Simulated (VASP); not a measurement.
# ZrRh3 (Pm-3m) in VASP: notebook

Runs on ZrRh3. Level: r2SCAN. Tasks: single point.

All numbers are computed with VASP 6.6.1; they aren't measurements. Logs are shortened: lines on timing, memory, paths and dates and some standing lists are left out, and cuts for length are marked.

## (1) The cell of the first run

It takes space group Pm-3m (No. 221, cubic). The conventional cell has a = 3.849 Å, b = 3.849 Å, c = 3.849 Å, α = 90.00°, β = 90.00°, γ = 90.00°. Within 3.6 Å of Zr (site symmetry m-3m) lie 12 Rh at 2.72 Å. Rh (site symmetry 4/mmm) has 4 Zr at 2.72 Å and 8 Rh at 2.72 Å within 3.6 Å.

## (2) Single point, r2SCAN (volume scaled by 0.94)

POSCAR reads:

```
ZrRh3
1.0
    3.8494681173      0.0000000000      0.0000000000
    0.0000000000      3.8494681173      0.0000000000
    0.0000000000      0.0000000000      3.8494681173
Zr Rh
1 3
Direct
    0.0000000000      0.0000000000      0.0000000000
    0.0000000000      0.5000000000      0.5000000000
    0.5000000000      0.0000000000      0.5000000000
    0.5000000000      0.5000000000      0.0000000000
```

INCAR.step1 reads:

```
SYSTEM = ZrRh3
PREC     = Accurate       ! precision mode
ENCUT    = 520            ! plane-wave cutoff, eV
ISMEAR   = 0              ! smearing method
SIGMA    = 0.1            ! smearing width, eV
LREAL    = .False.        ! projectors in reciprocal space
LASPH    = .True.         ! aspherical terms in the spheres
NELM     = 60             ! most SCF steps
NBANDS   = 36             ! bands
GGA      = PE             ! functional
ALGO     = Normal         ! electronic algorithm
EDIFF    = 1E-4           ! SCF threshold, eV
LWAVE    = .True.         ! write WAVECAR
LCHARG   = .False.        ! write CHGCAR
```

INCAR.step2 reads:

```
SYSTEM = ZrRh3
PREC     = Accurate       ! precision mode
ENCUT    = 520            ! plane-wave cutoff, eV
EDIFF    = 1E-6           ! SCF threshold, eV
ISMEAR   = 0              ! smearing method
SIGMA    = 0.1            ! smearing width, eV
LREAL    = .False.        ! projectors in reciprocal space
LASPH    = .True.         ! aspherical terms in the spheres
NELM     = 60             ! most SCF steps
ALGO     = Normal         ! electronic algorithm
ISIF     = 2              ! what is computed and relaxed
LWAVE    = .False.        ! write WAVECAR
LCHARG   = .False.        ! write CHGCAR
METAGGA  = R2SCAN         ! meta-GGA
LMIXTAU  = .True.       
NBANDS   = 36             ! bands
ISTART   = 1
```

KPOINTS reads:

```
Automatic mesh
0
Gamma
  12 12 12
  0 0 0
```

Potentials or basis: VASP PAW PBE potentials, release 64 (Zr_sv, Rh_pv).

Started as:

```bash
$ cat potpaw_PBE.64/Zr_sv/POTCAR potpaw_PBE.64/Rh_pv/POTCAR > POTCAR
$ cp INCAR.step1 INCAR
$ mpirun -np 1 vasp_std > vasp.out
$ cp INCAR.step2 INCAR
$ mpirun -np 1 vasp_std > vasp.out
```

OUTCAR:

```text
SYSTEM = ZrRh3
   PREC = Accurate
   ENCUT = 520
   EDIFF = 1E-6
   ISMEAR = 0
   LREAL = .False.
   LASPH = .True.
   NELM = 60
   ISIF = 2
   METAGGA = R2SCAN
   ISTART = 1

 ion  position               nearest neighbor table
   1  0.000  0.000  0.000-   2 2.72   3 2.72   4 2.72   2 2.72   3 2.72   2 2.72   4 2.72   2 2.72
                             3 2.72   4 2.72   3 2.72   4 2.72
   2  0.000  0.500  0.500-   1 2.72   3 2.72   4 2.72   1 2.72   4 2.72   1 2.72   3 2.72   1 2.72
                             3 2.72   4 2.72   4 2.72   3 2.72
   3  0.500  0.000  0.500-   1 2.72   2 2.72   4 2.72   1 2.72   4 2.72   2 2.72   4 2.72   4 2.72
                             1 2.72   2 2.72   1 2.72   2 2.72
   4  0.500  0.500  0.000-   1 2.72   2 2.72   3 2.72   2 2.72   3 2.72   1 2.72   3 2.72   3 2.72
                             1 2.72   2 2.72   2 2.72   1 2.72

  LATTYP: Found a simple cubic cell.
 ALAT       =     3.8494681173

  Lattice vectors:

 A1 = (   3.8494681173,   0.0000000000,   0.0000000000)
 A2 = (   0.0000000000,   3.8494681173,   0.0000000000)
 A3 = (   0.0000000000,   0.0000000000,   3.8494681173)

Analysis of symmetry for initial positions (statically):
=====================================================================
 Subroutine PRICEL returns:
 Original cell was already a primitive cell.

 Routine SETGRP: Setting up the symmetry group for a
 simple cubic supercell.

 Subroutine GETGRP returns: Found 48 space group operations
 (whereof 48 operations were pure point group operations)
 out of a pool of 48 trial point group operations.

The static configuration has the point symmetry O_h .

Analysis of symmetry for dynamics (positions and initial velocities):
=====================================================================
 Subroutine PRICEL returns:
 Original cell was already a primitive cell.

 Routine SETGRP: Setting up the symmetry group for a
 simple cubic supercell.

 Subroutine GETGRP returns: Found 48 space group operations
 (whereof 48 operations were pure point group operations)
 out of a pool of 48 trial point group operations.

The dynamic configuration has the point symmetry O_h .

 Subroutine INISYM returns: Found 48 space group operations
 (whereof 48 operations are pure point group operations),
 and found     1 'primitive' translations

----------------------------------------------------------------------------------------

                                     Primitive cell

  volume of cell :      57.0430

[... 94 lines left out ...]
   EDIFFG = 0.1E-04   stopping-criterion for IOM
   NSW    =      0    number of steps for IOM
   IBRION =     -1    ionic relax: 0-MD 1-quasi-New 2-CG
   NFREE  =      0    steps in history (QN), initial steepest desc. (CG)
   ISIF   =      2    stress and relaxation
   ISYM   =      2    0-nonsym 1-usesym 2-fastsym
   POTIM  = 0.5000    time-step for ionic-motion
   TEBEG  =    0.0;   TEEND  =   0.0 temperature during run
   PSTRESS=    0.0 pullay stress
   NELECT =      57.0000    total number of electrons
   NUPDOWN=      -1.0000    fix difference up-down
   EMIN   =  10.00;   EMAX   =-10.00  energy-range for DOS
   EFERMI =   0.00;   METHOD = LEGACY
   ISMEAR =     0;   SIGMA  =   0.10  broadening in eV -4-tet -1-fermi 0-gaus
   EFERMI_NEDOS =   21; number of points for ismear=-14 and -15
   IALGO  =     38    algorithm
   IMIX   =      4    mixing-type and parameters
     AMIX     =   0.40;   BMIX     =  1.00
     AMIX_MAG =   1.60;   BMIX_MAG =  1.00
  volume/ion in A,a.u.               =      14.26        96.24
  Fermi-wavevector in a.u.,A,eV,Ry     =   1.636687  3.092891 36.446544  2.678745
  Thomas-Fermi vector in A             =   2.727952
   LORBIT       =      0    0 simple, 1 ext, 2 COOP (PROOUT), +10 PAW based schemes
   METAGGA = R2SCAN    functional components
   LHFCALC =     F    Hartree Fock is set to
   AEXX    =    0.0000 exact exchange contribution
   IVDW    =     0    specifies the selected vdW correction
   LEPSILON=     F    determine dielectric tensor
   LRPA    =     F    only Hartree local field effects (RPA)
 non-spin polarized calculation
 Gauss-broadening in eV      SIGMA  =   0.10
  energy-cutoff  :      520.00
  volume of cell :       57.04
 maximum number of plane-waves:      1568
 NGX is ok and might be reduce to    30
   NGX = 15   NGY = 15   NGZ = 15

 number of electron      57.0000036 magnetization

 Free energy of the ion-electron system (eV)
  ---------------------------------------------------
  ext. energy  EPLUGINS =         0.00000000
  ---------------------------------------------------
  free energy    TOTEN  =       -97.96680684 eV

  energy without entropy =      -97.95098546  energy(sigma->0) =      -97.95889615

 E-fermi :  12.1697     XC(G=0): -14.8854

 val. band max:       12.1581513835   @ k =   0.2500   0.0833   0.0833
 cond. band min:      12.1760323012   @ k =   0.1667   0.1667   0.0833
 fundamental gap:      0.0178809177
 Fermi energy:        12.1697038898

 k-point     1 :       0.0000    0.0000    0.0000
  band No.  band energies     occupation
      1     -37.8694      2.00000
      2     -35.7528      2.00000
      3     -35.7528      2.00000
      4     -35.7528      2.00000
      5     -35.4801      2.00000
      6     -35.4801      2.00000
[... 925 lines left out ...]
     35      16.4072      0.00000
     36      19.5950      0.00000

 [... further k-points ...]

------------------------ aborting loop because EDIFF is reached ----------------------------------------

  FORCE on cell =-STRESS in cart. coord.  units (eV):
  Direction    XX          YY          ZZ          XY          YZ          ZX
  --------------------------------------------------------------------------------------
  -------------------------------------------------------------------------------------
  Total        6.1345490      6.1345490      6.1345490      0.0000000     -0.0000000      0.0000000
  in kB      172.3022865    172.3022865    172.3022865      0.0000000     -0.0000000      0.0000000
  external PRESSURE =     172.3022865 kB  Pullay stress =       0.0000000 kB

 VOLUME and BASIS-vectors are now :
 -----------------------------------------------------------------------------
  energy-cutoff  :      520.00
  volume of cell :       57.04
      direct lattice vectors                 reciprocal lattice vectors
     3.849468117  0.000000000  0.000000000     0.259776148  0.000000000  0.000000000
     0.000000000  3.849468117  0.000000000     0.000000000  0.259776148  0.000000000
     0.000000000  0.000000000  3.849468117     0.000000000  0.000000000  0.259776148

 POSITION                                       TOTAL-FORCE (eV/Angst)
 -----------------------------------------------------------------------------------
      0.00000      0.00000      0.00000         0.000000      0.000000      0.000000
      0.00000      1.92473      1.92473         0.000000      0.000000      0.000000
      1.92473      0.00000      1.92473         0.000000      0.000000      0.000000
      1.92473      1.92473      0.00000         0.000000      0.000000      0.000000
 -----------------------------------------------------------------------------------
    total drift:                                0.000000      0.000000     -0.000000

  FREE ENERGIE OF THE ION-ELECTRON SYSTEM (eV)
  ---------------------------------------------------
  free  energy   TOTEN  =       -97.9668068383 eV

  energy  without entropy=      -97.9509854618  energy(sigma->0) =      -97.95889615
```

OSZICAR.step1:

```text
N       E                     dE             d eps       ncg     rms          rms(c)
DAV:   1     0.730354892535E+03    0.73035E+03   -0.34629E+04  6048   0.179E+03
DAV:   2    -0.445796244200E+01   -0.73481E+03   -0.71844E+03  6356   0.561E+02
DAV:   3    -0.333341867091E+02   -0.28876E+02   -0.28084E+02  8008   0.112E+02
DAV:   4    -0.343764196358E+02   -0.10422E+01   -0.10365E+01  8392   0.157E+01
DAV:   5    -0.343896724363E+02   -0.13253E-01   -0.13251E-01  6996   0.193E+00    0.255E+01
DAV:   6    -0.330779238029E+02    0.13117E+01   -0.53087E+00  6312   0.164E+01    0.979E+00
DAV:   7    -0.329330219145E+02    0.14490E+00   -0.18652E+00  7448   0.898E+00    0.524E+00
DAV:   8    -0.327719895522E+02    0.16103E+00   -0.65831E-01  6796   0.528E+00    0.134E+00
DAV:   9    -0.327734817649E+02   -0.14922E-02   -0.27116E-02  6984   0.118E+00    0.335E-01
DAV:  10    -0.327730713478E+02    0.41042E-03   -0.11388E-03  7372   0.223E-01    0.493E-02
DAV:  11    -0.327731038606E+02   -0.32513E-04   -0.54269E-05  3812   0.569E-02
   1 F= -.32773104E+02 E0= -.32764808E+02  d E =-.165918E-01
```

Wall time 11 min (1 thread of Oxide Virtual Turin-like, shared host); peak memory 0.24 GiB.

Results:

```yaml
Free_energy: -97.9668 eV
Pressure: 17.2 GPa
```

Levels at points of the mesh, in eV from the Fermi level:
```csv
k point,band 27,band 28,band 29,band 30,band 31,band 32
"(0.00, 0.00, 0.00)",1.30,1.30,1.30,4.24,4.24,4.24
"(0.50, 0.00, 0.00)",-1.27,-1.21,-0.09,1.30,1.82,1.82
"(0.50, 0.50, 0.00)",-1.69,-1.48,-1.15,-0.80,2.57,2.57
"(0.50, 0.50, 0.50)",0.82,0.82,0.94,1.93,1.93,1.93
```

Caveat: the PAW data sets were made with another functional, which shifts forces and pressure a little.

## (3) Single point, r2SCAN (volume scaled by 0.97)

POSCAR reads:

```
ZrRh3
1.0
    3.8899918123      0.0000000000      0.0000000000
    0.0000000000      3.8899918123      0.0000000000
    0.0000000000      0.0000000000      3.8899918123
Zr Rh
1 3
Direct
    0.0000000000      0.0000000000      0.0000000000
    0.0000000000      0.5000000000      0.5000000000
    0.5000000000      0.0000000000      0.5000000000
    0.5000000000      0.5000000000      0.0000000000
```

INCAR.step1 reads:

```
  PREC = Accurate
  ENCUT = 520
  ISMEAR = 0
  SIGMA = 0.1
  LREAL = False
  LASPH = True
  NELM = 60
  NBANDS = 36
  GGA = PE
  ALGO = Normal
  EDIFF = 1E-4
  LWAVE = True
  LCHARG = False
```

INCAR.step2 reads:

```
  PREC = Accurate
  ENCUT = 520
  EDIFF = 1E-6
  ISMEAR = 0
  SIGMA = 0.1
  LREAL = False
  LASPH = True
  NELM = 60
  ALGO = Normal
  ISIF = 2
  LWAVE = False
  LCHARG = False
  METAGGA = R2SCAN
  LMIXTAU = True
  NBANDS = 36
  ISTART = 1
```

KPOINTS reads:

```
regular mesh
0
Gamma
  12 12 12
```

Potentials or basis: VASP PAW PBE potentials, release 64 (Zr_sv, Rh_pv).

Started as:

```bash
$ cat potpaw_PBE.64/Zr_sv/POTCAR potpaw_PBE.64/Rh_pv/POTCAR > POTCAR
$ cp INCAR.step1 INCAR
$ mpirun -np 1 vasp_std > vasp.out
$ cp INCAR.step2 INCAR
$ mpirun -np 1 vasp_std > vasp.out
```

Wall time 10 min (1 thread of Oxide Virtual Turin-like, shared host); peak memory 0.24 GiB.

Results (log left out):

```yaml
Free_energy: -98.1109 eV
Pressure: 8.2 GPa
```

Levels at points of the mesh, in eV from the Fermi level:
| k point | band 25 | band 26 | band 27 | band 28 | band 29 | band 30 | band 31 | band 32 | band 33 | band 34 |
| --- | --- | --- | --- | --- | --- | --- | --- | --- | --- | --- |
| (0.00, 0.00, 0.00) | -0.36 | 0.67 | 1.23 | 1.23 | 1.23 | 4.11 | 4.11 | 4.11 | 4.11 | 4.11 |
| (0.50, 0.00, 0.00) | -1.23 | -1.22 | -1.22 | -1.15 | -0.09 | 1.23 | 1.79 | 1.79 | 3.04 | 3.35 |
| (0.50, 0.50, 0.00) | -1.74 | -1.62 | -1.62 | -1.41 | -1.10 | -0.75 | 2.51 | 2.51 | 3.21 | 3.49 |
| (0.50, 0.50, 0.50) | -1.87 | 0.78 | 0.78 | 0.78 | 0.97 | 1.83 | 1.83 | 1.83 | 3.55 | 3.55 |

Caveat: the PAW data sets were made with another functional, which shifts forces and pressure a little.

## (4) Single point, r2SCAN (volume scaled by 1.03)

POSCAR reads:

```
ZrRh3
1.0
    3.9685986840      0.0000000000      0.0000000000
    0.0000000000      3.9685986840      0.0000000000
    0.0000000000      0.0000000000      3.9685986840
Zr Rh
1 3
Direct
    0.0000000000      0.0000000000      0.0000000000
    0.0000000000      0.5000000000      0.5000000000
    0.5000000000      0.0000000000      0.5000000000
    0.5000000000      0.5000000000      0.0000000000
```

INCAR.step1 reads:

```
PREC = Accurate ; ENCUT = 520
ISMEAR = 0 ; SIGMA = 0.1
LREAL = F ; LASPH = T
NELM = 100 ; NBANDS = 36
GGA = PE ; ALGO = Normal
EDIFF = 1E-4 ; LWAVE = T
LCHARG = F
```

INCAR.step2 reads:

```
PREC = Accurate ; ENCUT = 520
EDIFF = 1E-7 ; ISMEAR = 0
SIGMA = 0.1 ; LREAL = F
LASPH = T ; NELM = 100
ALGO = Normal ; ISIF = 2
LWAVE = F ; LCHARG = F
METAGGA = R2SCAN ; LMIXTAU = T
NBANDS = 36 ; ISTART = 1
```

KPOINTS is that of step 3.

Potentials or basis: VASP PAW PBE potentials, release 64 (Zr_sv, Rh_pv).

Started as:

```bash
$ cat potpaw_PBE.64/Zr_sv/POTCAR potpaw_PBE.64/Rh_pv/POTCAR > POTCAR
$ cp INCAR.step1 INCAR
$ mpirun -np 1 vasp_std > vasp.out
$ cp INCAR.step2 INCAR
$ mpirun -np 1 vasp_std > vasp.out
```

OUTCAR:

```text
PREC = Accurate
   ENCUT = 520
   EDIFF = 1E-7
   ISMEAR = 0
   LREAL = F
   LASPH = T
   NELM = 100
   ISIF = 2
   METAGGA = R2SCAN
   ISTART = 1

 ion  position               nearest neighbor table
   1  0.000  0.000  0.000-   2 2.81   3 2.81   4 2.81   2 2.81   3 2.81   2 2.81   4 2.81   2 2.81
                             3 2.81   4 2.81   3 2.81   4 2.81
   2  0.000  0.500  0.500-   1 2.81   3 2.81   4 2.81   1 2.81   4 2.81   1 2.81   3 2.81   1 2.81
                             3 2.81   4 2.81   4 2.81   3 2.81
   3  0.500  0.000  0.500-   1 2.81   2 2.81   4 2.81   1 2.81   4 2.81   2 2.81   4 2.81   4 2.81
                             1 2.81   2 2.81   1 2.81   2 2.81
   4  0.500  0.500  0.000-   1 2.81   2 2.81   3 2.81   2 2.81   3 2.81   1 2.81   3 2.81   3 2.81
                             1 2.81   2 2.81   2 2.81   1 2.81

  LATTYP: Found a simple cubic cell.
 ALAT       =     3.9685986840

  Lattice vectors:

 A1 = (   3.9685986840,   0.0000000000,   0.0000000000)
 A2 = (   0.0000000000,   3.9685986840,   0.0000000000)
 A3 = (   0.0000000000,   0.0000000000,   3.9685986840)

Analysis of symmetry for initial positions (statically):
[... 180 lines left out ...]
 val. band max:       10.6805669388   @ k =   0.3333   0.3333   0.2500
 cond. band min:      10.6930698046   @ k =   0.1667   0.1667   0.0833
 fundamental gap:      0.0125028659
 Fermi energy:        10.6915898963

 k-point     1 :       0.0000    0.0000    0.0000
  band No.  band energies     occupation
      1     -39.6112      2.00000
      2     -36.9645      2.00000
      3     -36.9645      2.00000
      4     -36.9645      2.00000
      5     -36.7677      2.00000
      6     -36.7677      2.00000
[... 925 lines left out ...]
     35      14.5007      0.00000
     36      17.3667      0.00000

 [... further k-points ...]

------------------------ aborting loop because EDIFF is reached ----------------------------------------

  FORCE on cell =-STRESS in cart. coord.  units (eV):
  Direction    XX          YY          ZZ          XY          YZ          ZX
  --------------------------------------------------------------------------------------
  -------------------------------------------------------------------------------------
  Total       -2.2623579     -2.2623579     -2.2623579     -0.0000000      0.0000000     -0.0000000
  in kB      -57.9909658    -57.9909658    -57.9909658     -0.0000000      0.0000000     -0.0000000
  external PRESSURE =     -57.9909658 kB  Pullay stress =       0.0000000 kB

 VOLUME and BASIS-vectors are now :
 -----------------------------------------------------------------------------
  energy-cutoff  :      520.00
  volume of cell :       62.50
      direct lattice vectors                 reciprocal lattice vectors
     3.968598684  0.000000000  0.000000000     0.251978111  0.000000000  0.000000000
     0.000000000  3.968598684  0.000000000     0.000000000  0.251978111  0.000000000
     0.000000000  0.000000000  3.968598684     0.000000000  0.000000000  0.251978111

 POSITION                                       TOTAL-FORCE (eV/Angst)
 -----------------------------------------------------------------------------------
      0.00000      0.00000      0.00000         0.000000      0.000000      0.000000
      0.00000      1.98430      1.98430         0.000000      0.000000      0.000000
      1.98430      0.00000      1.98430         0.000000      0.000000      0.000000
      1.98430      1.98430      0.00000         0.000000      0.000000      0.000000
 -----------------------------------------------------------------------------------
    total drift:                                0.000000      0.000000     -0.000000

  FREE ENERGIE OF THE ION-ELECTRON SYSTEM (eV)
  ---------------------------------------------------
  free  energy   TOTEN  =       -98.1309091115 eV

  energy  without entropy=      -98.1133047984  energy(sigma->0) =      -98.12210695
```

OUTCAR.step1:

```text
PREC = Accurate
   ENCUT = 520
   ISMEAR = 0
   LREAL = F
[... 1169 lines left out ...]
      0.00000      0.00000      0.00000         0.000000      0.000000      0.000000
      0.00000      1.98430      1.98430         0.000000      0.000000      0.000000
      1.98430      0.00000      1.98430         0.000000      0.000000      0.000000
      1.98430      1.98430      0.00000         0.000000      0.000000      0.000000
 -----------------------------------------------------------------------------------
    total drift:                                0.000000      0.000000     -0.000000

  FREE ENERGIE OF THE ION-ELECTRON SYSTEM (eV)
  ---------------------------------------------------
  free  energy   TOTEN  =       -33.0698890914 eV

  energy  without entropy=      -33.0510542863  energy(sigma->0) =      -33.06047169
```

Wall time 13 min (1 thread of Oxide Virtual Turin-like, shared host); peak memory 0.25 GiB.

Results:

* Free energy: -98.1309 eV
* Pressure: -5.8 GPa

Levels at points of the mesh, in eV from the Fermi level:
| k point | band 26 | band 27 | band 28 | band 29 | band 30 | band 31 | band 32 | band 33 |
| --- | --- | --- | --- | --- | --- | --- | --- | --- |
| (0.00, 0.00, 0.00) | 0.60 | 1.11 | 1.11 | 1.11 | 3.82 | 3.82 | 3.88 | 3.88 |
| (0.50, 0.00, 0.00) | -1.12 | -1.12 | -1.05 | -0.09 | 1.11 | 1.72 | 1.72 | 2.85 |
| (0.50, 0.50, 0.00) | -1.48 | -1.48 | -1.28 | -1.02 | -0.68 | 2.39 | 2.39 | 3.08 |
| (0.50, 0.50, 0.50) | 0.70 | 0.70 | 0.70 | 1.02 | 1.66 | 1.66 | 1.66 | 3.28 |

Caveat: the PAW data sets were made with another functional, which shifts forces and pressure a little.

## (5) The runs side by side

| cell | gap on the mesh (eV) | pressure (GPa) |
| --- | --- | --- |
| a = 3.849 Å, 4 atoms | none | 17.2 |
| a = 3.890 Å, 4 atoms | none | 8.2 |
| a = 3.969 Å, 4 atoms | none | -5.8 |

Alike in all rows: task single point; level r2SCAN; potentials or basis VASP PAW PBE potentials, release 64 (Zr_sv, Rh_pv); no spin polarisation; k mesh 12 × 12 × 12; cutoff (eV) 520; smearing gaussian 0.1 eV.

Caveats: the PAW data sets were made with another functional, which shifts forces and pressure a little.

Absolute energies hang on the potentials; compare differences alone.
